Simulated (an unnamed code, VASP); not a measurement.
# Cross-check of AlAs between VASP and the unnamed code

One calculation is typed for both programs; each brings its own data sets. How far apart do they land? The cell is taken from a series of runs on this material, whose earlier steps may have relaxed, scaled, displaced or heated it; both programs get it as it stands.

Program: the unnamed code. Level of theory: plane waves, with VASP 6.6.1 beside it; LDA. Results are calculated unless marked as measured.

### 1. Set-up

Symmetry: F-43m, No. 216, cubic system. The conventional cell has a = 5.629 Å, b = 5.629 Å, c = 5.629 Å, α = 90.00°, β = 90.00°, γ = 90.00°. Nearest to Al lie 4 As at 2.44 Å. Nearest to As lie 4 Al at 2.44 Å. Farther neighbours are not listed.

As a file:

```cif
data_structure
_symmetry_space_group_name_H-M 'F-43m'
_symmetry_Int_Tables_number 216
_cell_length_a 5.6289
_cell_length_b 5.6289
_cell_length_c 5.6289
_cell_angle_alpha 90.000
_cell_angle_beta 90.000
_cell_angle_gamma 90.000
_cell_volume 178.35
loop_
_atom_site_label
_atom_site_type_symbol
_atom_site_symmetry_multiplicity
_atom_site_Wyckoff_symbol
_atom_site_fract_x
_atom_site_fract_y
_atom_site_fract_z
_atom_site_occupancy
Al1 Al 4 a 0.00000 0.00000 0.00000 1
As1 As 4 c 0.25000 0.25000 0.25000 1
```

### 2. The unnamed code: zone-centre phonons, LDA

The unnamed code runs on its PAW soft_1 files.

Second derivatives magnify differences that forces hide, and they need a tight electronic threshold.

Contents of input.yaml:

```yaml
crystal:
  lattice:
    - [0.0, 2.8144367009, 2.8144367009]
    - [2.8144367009, 0.0, 2.8144367009]
    - [2.8144367009, 2.8144367009, 0.0]
  atoms:
    - { symbol: Al, position: [0.0, 0.0, 0.0] }
    - { symbol: As, position: [0.75, 0.75, 0.75] }
total_charge: 0.044587
kpoints:
  mp_grid: { grid: [29, 29, 29] }
hamiltonian:
  xc: lda
  pseudopotentials: { kind: paw, paw: { folder: soft_1 }, xc_functional: pbe }
scf:
  occupations: { method: fermi_dirac, width: 0.03 }
output:
  eigenvalues: true
phonons:
  method: dfpt
```

The run is started by

```bash
> dft run input.yaml --threads 8 --pin off --max-ram 16384MiB --backend cpu --events-out ev --progress --plain --runs-dir out
```

Numbers of over 12 decimals in the logs are rounded to 6 here.

The log of the run:

```text
zone centre: on kpoints.mp_grid the ground state, and the responses unless they are solved on pairs of k-points, stand on 1800 of the mesh's 24389 k-points, reduced under 8 symmetry operations, with k and −k counted as one. Each operation leaves every solved displacement unchanged or reverses it
Engine: dft, aarch64-unknown-linux-gnu
Pseudopotentials: kind: paw
Pseudopotential: Al, paw, valence charge 3, recommended cutoff 420 eV (normal), soft_1/Al.paw
Pseudopotential: As, paw, valence charge 15, recommended cutoff 420 eV (normal), soft_1/As.paw
Functional definition: SPW92
  exchange = slater_x
  correlation = pw_c
Crystal: 2 atoms, lattice volume = 44.587 Å³
Basis set: ecut = 420 eV, 893 PW (Γ), exchange–correlation on 54×54×54 points (8 copies of the dense FFT grid, shifted against one another)
Bands: 13, of which v1, the nominal top of the filled ones, is band 9 counted from 1 (8 counted from 0)
Symmetry: 24 space group operations
k-points: 1800 of 24389 (irreducible under 8 space group operations, time reversal used)
Non-local potential: Al, projectors of the file, l = 0: 2, l = 1: 2, l = 2: 1
Non-local potential: As, projectors of the file, l = 0: 2, l = 1: 2, l = 2: 3, l = 3: 1
PAW form: soft (Blöchl's): semilocal exchange-correlation on the pseudo side does not see the compensation charge
PAW frozen core: Al, regenerated for the run's functional, and the local potential with it (the file was generated under x = pbe(κ = 0.804, μ = 0.219515), c = pbe(β = 0.066725))
PAW frozen core: As, regenerated for the run's functional, and the local potential with it (the file was generated under x = pbe(κ = 0.804, μ = 0.219515), c = pbe(β = 0.066725))
PAW one-centre angular grid: Al, 110 points (default); XC on 64 Gauss nodes
PAW one-centre angular grid: As, 590 points (default); XC on 64 Gauss nodes
Initial density: superposition of atomic densities (chi_scale 0.1, normalization cell, long waves kept (reshape's long-wave potential 0.00 eV rms))
Initial wavefunctions: pseudopotential atomic-orbital guess
Functional: x = slater, c = lda
SCF iter   1: F=—  HF=-5288.069458 eV  |F-HF|=—  |Δ(HF+E_count)|=         —  Δρ=3.85e-2  dr2=8.81e-1  ethr=3.10e-3  ⟨swp⟩=6.0  Hψ=147504  notcnv=0
preconditioner: auto → Kerker (q_TF=auto, 2.345 Å⁻¹)  [metal: Δε(μ)=0.001 eV  Ē_g=10.255 eV  σ=0.030 eV  W_gap=0.01  n_scr=14 (ndim 8)  ℏωp=15.7 eV  f_vac=0.000  D(μ)=0.40/eV (n_scr^D=0)]
SCF iter   2: F=—  HF=-5287.879776 eV  |F-HF|=—  |Δ(HF+E_count)|=   1.90e-1  Δρ=2.41e-2  dr2=3.46e-1  ethr=3.10e-3  ⟨swp⟩=1.6  Hψ=39493  notcnv=0
SCF iter   3: F=—  HF=-5287.770515 eV  |F-HF|=—  |Δ(HF+E_count)|=   1.09e-1  Δρ=4.48e-3  dr2=1.47e-2  ethr=1.92e-3  ⟨swp⟩=3.0  Hψ=46784  notcnv=0
SCF iter   4: F=—  HF=-5287.760342 eV  |F-HF|=—  |Δ(HF+E_count)|=   1.02e-2  Δρ=2.69e-3  dr2=4.15e-3  ethr=8.18e-5  ⟨swp⟩=2.1  Hψ=48432  notcnv=0
SCF iter   5: F=—  HF=-5287.760878 eV  |F-HF|=—  |Δ(HF+E_count)|=   5.36e-4  Δρ=6.63e-4  dr2=2.89e-4  ethr=2.31e-5  ⟨swp⟩=2.0  Hψ=30612  notcnv=0
SCF iter   6: F=—  HF=-5287.760879 eV  |F-HF|=—  |Δ(HF+E_count)|=   9.42e-7  Δρ=1.51e-4  dr2=7.42e-6  ethr=1.61e-6  ⟨swp⟩=2.1  Hψ=38487  notcnv=0
SCF iter   7: F=—  HF=-5287.760878 eV  |F-HF|=—  |Δ(HF+E_count)|=   5.10e-8  Δρ=2.82e-5  dr2=4.10e-7  ethr=4.13e-8  ⟨swp⟩=2.1  Hψ=33738  notcnv=0
SCF iter   8: F=—  HF=-5287.760878 eV  |F-HF|=—  |Δ(HF+E_count)|=   2.63e-8  Δρ=7.64e-6  dr2=5.14e-8  ethr=2.28e-9  ⟨swp⟩=2.4  Hψ=37145  notcnv=0
SCF iter   9: F=—  HF=-5287.760878 eV  |F-HF|=—  |Δ(HF+E_count)|=   2.24e-9  Δρ=2.59e-6  dr2=5.82e-9  ethr=2.86e-10  ⟨swp⟩=2.7  Hψ=42136  notcnv=0
SCF iter  10: F=—  HF=-5287.760878 eV  |F-HF|=—  |Δ(HF+E_count)|=  9.00e-10  Δρ=4.23e-7  dr2=1.32e-10  ethr=3.24e-11  ⟨swp⟩=1.3  Hψ=25641  notcnv=0
SCF iter  11: F=-5287.760878 eV  HF=-5287.760878 eV  |F-HF|=9.09e-13  |Δ(HF+E_count)|=  1.10e-10  Δρ=8.75e-8  dr2=2.26e-12  ethr=1.00e-12  ⟨swp⟩=4.0  Hψ=109332  notcnv=0
SCF 1 converged in 11 iterations: F = -5287.760878 eV  dr2 = 2.26e-12
  greatest PAW one-centre occupation: 0.999 electrons in one spin orbital (limit 2), on the As atom at site 1 (counted from 0), in its partial waves of l = 2
DFPT response loops at Γ: preconditioner auto → Kerker (q_TF=auto, 2.345 Å⁻¹) (partly filled bands, converged f_vac=0.001); β = 1.00, the filter's whole step (`scf.mixing.beta` (0.50) is not read by the response loops under this deck's `scf.mixing.preconditioner`; to damp them name `kerker` or `kerker_dos`, under which they read `scf.mixing.beta`, and type it under 1.00, their step now; both keys bind the ground state too); Broyden in place of MSR1
SCF converged after 11 iterations
Free energy (F): -5287.760878 eV
Harris-Foulkes:  -5287.760878 eV  (|F-HF|=9.09e-13)
Internal energy: -5287.759823 eV  (E = F + TS)
E sigma→0 (E₀):  -5287.760351 eV
Entropy (-TS):   -0.001056 eV (-0.528 meV/atom)
Fermi energy:    5.856105 eV
--- Per-component energies (eV) ---
  E_band       = -275.069481
  E_kinetic    = 121.195650
  E_local      = -2373.159514  (includes V_loc(G=0)·N_el)
  E_nonlocal   = -378.930053
  E_hartree    = 1290.717084
  E_xc         = -107.521980
  E_vxc        = -103.376250  (∫ρ·V_xc dr)
  E_paw        = -2377.595639  (= ΣΔE_a)
  E_vpaw       = -122.233456  (= ΣTr[D̂ρ^β])
  E_aug_tail   = -0.000017  (compensation charges beyond the density's cutoff)
  E_ewald      = -1464.596301
  E_core_change = 2.130946  (= ΣΔE_core)
  E_smearing   = -0.001056  (= −TS)
  E_closure    = 0.000000  (closes the sum)
  E_deformation_potential = 0.575194  (in the stress; not in F)
  Σ components = -5287.760878   (vs F -5287.760878, Δ=0.00e0)
--- Band table (eV; the first three rows and the last of 1800) ---
  k-point 0: bands = [... 5 lower, -5.9686, 6.0311, 6.0311, 6.0311, 8.0296, 10.3517, 10.3517, 10.3517]
  k-point 1: bands = [... 5 lower, -5.9567, 5.8566, 6.0173, 6.0173, 8.1673, 10.3604, 10.3768, 10.3768]
  k-point 2: bands = [... 5 lower, -5.9211, 5.4411, 5.9776, 5.9776, 8.4547, 10.4102, 10.4486, 10.4486]
  k-point 1799: bands = [... 5 lower, -3.9538, 0.9131, 2.7776, 3.2010, 10.2862, 11.5826, 11.7222, 12.2690]
--- Phonons (Γ-DFPT): 2 representative perturbations + reference, on 1800 of 24389 k-points (Σ response iterations 6) ---
  k mesh reduced under 8 symmetry operations, with k and −k counted as one. Each operation leaves every solved displacement unchanged or reverses it
  ASR residual: 7.884e-5 → 0.000e0 eV/Å²; symmetrization residual: 8.834e-7 eV/Å²
  ASR residual per site (eV/Å²): 4.97e-6 7.88e-5
  Γ frequencies (cm⁻¹): 0.00 0.00 0.00 333.62 333.62 333.62
  non-analytic LO–TO correction: not included (Born effective charges unavailable; polar crystals: no LO–TO splitting at Γ)
```

The job ended after 41 s (8 threads of Arm Neoverse V2, shared host; peak memory 2.9 GiB).

Reading the cycles: dr2 is the Hartree energy of the density residual (eV), the measure of convergence; HF is the Harris–Foulkes estimate of the energy, which meets the free energy F at convergence.

### 3. VASP: zone-centre phonons, LDA

The same cell, functional (in two slightly different forms), mesh and smearing now go to VASP, with its own data sets.

Lines of VASP's logs that name or quote its potential files are left out.

Contents of INCAR:

```
SYSTEM = AlAs
PREC = Accurate
ENCUT = 500
EDIFF = 1E-08
NELM = 120
ISMEAR = -1
SIGMA = 0.03
LREAL = .FALSE.
ALGO = Normal
GGA = CA
NELECT = 7.955413
NBANDS = 9
LORBIT = 11
LWAVE = .FALSE.
LCHARG = .FALSE.
ISIF = 2
IBRION = 8
LASPH = .TRUE.
GGA_COMPAT = .FALSE.
KPAR = 2
```

Contents of POSCAR:

```
AlAs
1.0
    0.0000000000      2.8144367009      2.8144367009
    2.8144367009      0.0000000000      2.8144367009
    2.8144367009      2.8144367009      0.0000000000
Al As
1 1
Direct
    0.0000000000      0.0000000000      0.0000000000
    0.7500000000      0.7500000000      0.7500000000
```

Contents of KPOINTS:

```
Automatic mesh
0
Gamma
29 29 29
0 0 0
```

PAW data sets: Al and As (LDA family, release 64).

The run is started by

```bash
> mpirun -np 2 vasp_std
```

The log of the run:

```text
[banner, memory and clock lines left out]
running    2 mpi-ranks, on    1 nodes
 distrk:  each k-point on    1 cores,    2 groups
 distr:  one band on    1 cores,    1 groups

 POSCAR found type information on POSCAR AlAs
 POSCAR found :  2 types and       2 ions
 LDA part: xc-table for (Slater(with rela. corr.)+CA(PZ))
 , standard interpolation
 POSCAR, INCAR and KPOINTS ok, starting setup
 FFT: planning ... GRIDC
 FFT: planning ... GRID_SOFT
 FFT: planning ... GRID
 WAVECAR not read
 entering main loop
       N       E                     dE             d eps       ncg     rms          rms(c)
DAV:   1     0.127191651762E+02    0.12719E+02   -0.25755E+03 12352   0.553E+02
DAV:   2    -0.101872943582E+02   -0.22906E+02   -0.21986E+02 16239   0.892E+01
DAV:   3    -0.109727124589E+02   -0.78542E+00   -0.78188E+00 15004   0.191E+01
DAV:   4    -0.109774622623E+02   -0.47498E-02   -0.47491E-02 16658   0.171E+00
DAV:   5    -0.109774924603E+02   -0.30198E-04   -0.30197E-04 14906   0.118E-01BRMIX: very serious problems
 the old and the new charge density differ
 old charge density:     8.00000 new    7.95541
BRMIX: very serious problems
 the old and the new charge density differ
 old charge density:     8.00000 new    7.95541
    0.336E+00
DAV:   6    -0.107450501364E+02    0.23244E+00   -0.39287E-01 13060   0.264E+00    0.190E+00
DAV:   7    -0.106896609400E+02    0.55389E-01   -0.19243E-01 14971   0.193E+00    0.642E-01
DAV:   8    -0.106863594455E+02    0.33015E-02   -0.13482E-02 12931   0.614E-01    0.877E-02
DAV:   9    -0.106863161805E+02    0.43265E-04   -0.72858E-04 13851   0.162E-01    0.438E-02
DAV:  10    -0.106863283641E+02   -0.12184E-04   -0.36422E-05 14525   0.356E-02    0.767E-03
DAV:  11    -0.106863289715E+02   -0.60746E-06   -0.18306E-06 16007   0.918E-03    0.536E-03
DAV:  12    -0.106863287340E+02    0.23753E-06   -0.12308E-06 13330   0.493E-03    0.158E-03
DAV:  13    -0.106863287346E+02   -0.57059E-09   -0.30224E-08 15064   0.127E-03
   1 F= -.10686329E+02 E0= -.10685805E+02  d E =-.104786E-02
 Linear response reoptimize wavefunctions to high precision
DAV:   1    -0.106863287316E+02    0.30041E-08   -0.96567E-09 13175   0.452E-04
DAV:   2    -0.106863287316E+02   -0.17053E-10   -0.17205E-10  6554   0.107E-04
 Linear response DOF=           2
 Linear response progress:
  Degree of freedom:   1/  2
       N       E                     dE             d eps       ncg     rms          rms(c)
RMM:   1    -0.703962323225E-02   -0.70396E-02    0.49817E-04143607   0.598E-01
RMM:   2    -0.600776531355E-02    0.10319E-02   -0.49818E-04 95919   0.150E-01    0.620E-02
RMM:   3    -0.596815631955E-02    0.39609E-04   -0.31841E-05100789   0.372E-02    0.355E-02
RMM:   4    -0.599470788051E-02   -0.26552E-04   -0.27370E-05 95920   0.315E-02    0.468E-03
RMM:   5    -0.598008774412E-02    0.14620E-04   -0.80527E-07103346   0.580E-03    0.673E-04
RMM:   6    -0.597709234112E-02    0.29954E-05   -0.86895E-08103824   0.973E-04    0.304E-04
RMM:   7    -0.597675825545E-02    0.33409E-06   -0.57755E-08103716   0.314E-04    0.714E-05
RMM:   8    -0.597658395516E-02    0.17430E-06   -0.12983E-09105243   0.787E-05    0.221E-05
RMM:   9    -0.597663173862E-02   -0.47783E-07   -0.96983E-10106182   0.250E-05    0.294E-06
RMM:  10    -0.597662549128E-02    0.62473E-08    0.42315E-10107558   0.673E-06    0.745E-07
 first order change of Fermi-energy   0.35316E-05
 force on displaced ion       1 direction 1 :  -8.260  -0.000  -0.000
 Linear response progress:
  Degree of freedom:   2/  2
       N       E                     dE             d eps       ncg     rms          rms(c)
RMM:   1    -0.459031876919E-01   -0.45903E-01    0.84214E-02139407   0.130E+00
RMM:   2    -0.460540217683E-01   -0.15083E-03   -0.95524E-04 98496   0.223E-01    0.900E-02
RMM:   3    -0.462240850204E-01   -0.17006E-03   -0.10475E-04100555   0.537E-02    0.505E-02
RMM:   4    -0.466273081459E-01   -0.40322E-03   -0.88348E-05 97186   0.476E-02    0.711E-03
RMM:   5    -0.466199518348E-01    0.73563E-05   -0.31411E-06103504   0.103E-02    0.235E-03
RMM:   6    -0.466155369767E-01    0.44149E-05   -0.30808E-08104701   0.143E-03    0.138E-03
RMM:   7    -0.466129685017E-01    0.25685E-05   -0.11874E-08105635   0.467E-04    0.205E-04
RMM:   8    -0.466129869348E-01   -0.18433E-07   -0.28561E-10106161   0.962E-05    0.396E-05
RMM:   9    -0.466128729775E-01    0.11396E-06    0.59039E-09108763   0.389E-05    0.421E-06
RMM:  10    -0.466128979608E-01   -0.24983E-07    0.15766E-09109587   0.126E-05    0.320E-06
RMM:  11    -0.466128953761E-01    0.25847E-08    0.57067E-09 97409   0.863E-06    0.664E-07
 first order change of Fermi-energy   0.10412E-03
 force on displaced ion       2 direction 1 :  -8.262   0.000   0.000
 Linear response finished
```

OUTCAR, selected parts (step 3):

```text
NELECT = 7.955413

 ion  position               nearest neighbor table
   1  0.000  0.000  0.000-   2 2.44   2 2.44   2 2.44   2 2.44
   2  0.750  0.750  0.750-   1 2.44   1 2.44   1 2.44   1 2.44

  LATTYP: Found a face centered cubic cell.
 ALAT       =     5.6288734018

 Subroutine GETGRP returns: Found 24 space group operations
 (whereof 24 operations were pure point group operations)

The static configuration has the point symmetry T_d .

 Found    680 irreducible k-points:

   k-points           NKPTS =    680   k-points in BZ     NKDIM =    680   number of bands    NBANDS=      9

   dimension x,y,z NGX =    30 NGY =   30 NGZ =   30
   dimension x,y,z NGXF=    60 NGYF=   60 NGZF=   60

   ENCUT  =  500.0 eV  36.75 Ry    6.06 a.u.   7.26  7.26  7.26*2*pi/ulx,y,z

 k-points in reciprocal lattice and weights: Automatic mesh
   0.00000000  0.00000000  0.00000000       0.000
   0.03448276  0.00000000  0.00000000       0.000
   0.06896552  0.00000000  0.00000000       0.000
   0.10344828  0.00000000  0.00000000       0.000
   0.13793103  0.00000000  0.00000000       0.000
   0.17241379  0.00000000  0.00000000       0.000
   0.20689655  0.00000000  0.00000000       0.000
   0.24137931  0.00000000  0.00000000       0.000
   0.27586207  0.00000000  0.00000000       0.000
[...]
-0.27586207  0.48275862  0.20689655       0.001
  -0.27586207  0.48275862  0.24137931       0.001

 average (electrostatic) potential at core
       1 -74.2090       2 -52.9046

  Total       -0.2863584     -0.2863584     -0.2863584     -0.0000000      0.0000000      0.0000000
  in kB      -10.2900149    -10.2900149    -10.2900149     -0.0000000      0.0000000      0.0000000
  external PRESSURE =     -10.2900149 kB  Pullay stress =       0.0000000 kB

  energy-cutoff  :      500.00
  volume of cell :       44.59
      direct lattice vectors                 reciprocal lattice vectors
     0.000000000  2.814436701  2.814436701    -0.177655443  0.177655443  0.177655443
     2.814436701  0.000000000  2.814436701     0.177655443 -0.177655443  0.177655443
     2.814436701  2.814436701  0.000000000     0.177655443  0.177655443 -0.177655443

 POSITION                                       TOTAL-FORCE (eV/Angst)
 -----------------------------------------------------------------------------------
      0.00000      0.00000      0.00000         0.000000      0.000000      0.000000
      4.22166      4.22166      4.22166        -0.000000     -0.000000     -0.000000
 -----------------------------------------------------------------------------------
    total drift:                               -0.000000     -0.000000     -0.000000

 Eigenvectors and eigenvalues of the dynamical matrix
 ----------------------------------------------------

   1 f  =   10.088196 THz    63.386007 2PiTHz  336.506009 cm-1    41.721409 meV
             X         Y         Z           dx          dy          dz
      0.000000  0.000000  0.000000     0.000000    0.000000    0.857426
      4.221655  4.221655  4.221655     0.000000    0.000000   -0.514607

   2 f  =   10.088196 THz    63.386007 2PiTHz  336.506009 cm-1    41.721409 meV
             X         Y         Z           dx          dy          dz
      0.000000  0.000000  0.000000     0.000000    0.857426    0.000000
      4.221655  4.221655  4.221655    -0.000000   -0.514607    0.000000

   3 f  =   10.088196 THz    63.386007 2PiTHz  336.506009 cm-1    41.721409 meV
             X         Y         Z           dx          dy          dz
      0.000000  0.000000  0.000000     0.857426    0.000000    0.000000
      4.221655  4.221655  4.221655    -0.514607    0.000000    0.000000

   4 f/i=    0.000562 THz     0.003530 2PiTHz    0.018743 cm-1     0.002324 meV
             X         Y         Z           dx          dy          dz
      0.000000  0.000000  0.000000    -0.363882   -0.363882    0.000000
      4.221655  4.221655  4.221655    -0.606292   -0.606292    0.000000

   5 f/i=    0.000562 THz     0.003530 2PiTHz    0.018743 cm-1     0.002324 meV
             X         Y         Z           dx          dy          dz
      0.000000  0.000000  0.000000     0.363882   -0.363882    0.000000
      4.221655  4.221655  4.221655     0.606292   -0.606292    0.000000

   6 f/i=    0.000562 THz     0.003530 2PiTHz    0.018743 cm-1     0.002324 meV
             X         Y         Z           dx          dy          dz
      0.000000  0.000000  0.000000     0.000000    0.000000   -0.514607
      4.221655  4.221655  4.221655     0.000000    0.000000   -0.857426

 ELASTIC MODULI CONTR FROM IONIC RELAXATION (kBar)
 Direction    XX          YY          ZZ          XY          YZ          ZX
 --------------------------------------------------------------------------------
 XX          -0.0000     -0.0000     -0.0000     -0.0000     -0.0000     -0.0000
 YY          -0.0000     -0.0000     -0.0000     -0.0000     -0.0000     -0.0000
 ZZ          -0.0000     -0.0000     -0.0000     -0.0000     -0.0000     -0.0000
 XY          -0.0000     -0.0000     -0.0000   -351.3934      0.0000      0.0000
 YZ          -0.0000     -0.0000     -0.0000      0.0000   -351.3934      0.0000
 ZX          -0.0000     -0.0000     -0.0000      0.0000      0.0000   -351.3934
 --------------------------------------------------------------------------------
```

The cell is charged against a uniform background.

### 4. Side by side

Known differences besides the potentials themselves: the two LDA forms differ slightly; the cutoff is 420 eV in the unnamed code and 500 eV in VASP; VASP's log shows a relativistic correction to its local exchange, the unnamed code's none. Total energies have different zeros and are not compared.

Both answers:

```
                  quantity  unnamed  VASP  difference
optical mode 1 to 3 (cm⁻¹)   333.6  336.5     -0.86 %
```

Modes are paired by rising frequency, not by their patterns, so a pair may set unlike modes beside each other; they are those without the splitting of longitudinal modes. The cell carries a charge of +0.044587 e against a uniform background, so its pressure also hangs on how the neutralising background is counted, and in a defect's cell a gap may be the spacing between its levels.

### 5. Summary of results

```json
{
  "r.m.s. difference of the optical zone-centre modes, each program's sorted by frequency (zone-centre phonons, LDA)": "2.9 cm⁻¹",
  "difference in optical mode 1 to 3 (zone-centre phonons, LDA)": "-0.9 %"
}
```

The r.m.s. difference of the optical zone-centre modes, each program's sorted by frequency is 2.9 cm⁻¹ (zone-centre phonons, LDA). The data sets hold unlike numbers of valence electrons (17.9554 in the unnamed code and 7.9554 in VASP), so part of the differences may come from the potentials. Among the rows given in per cent, the largest difference of the zone-centre phonons, LDA pair is in optical mode 1 to 3, -0.9 %. How closely two codes agree says nothing of how well the functional describes the real material.

[Lines on the potential files, build, host, timing and source positions are cut from VASP's logs without a mark.]

[Logs are printed without paths, hosts, clocks, repeated set-up lines and the standing remarks that a program may print on its own settings, such as how far it seeks lower states.]

[Hosts, paths, dates, database ids (printed as entryN), source tags and the programs' standing remarks are cut or masked in the printed files.]

[VASP runs that did not converge can be left out without a line of their own.]
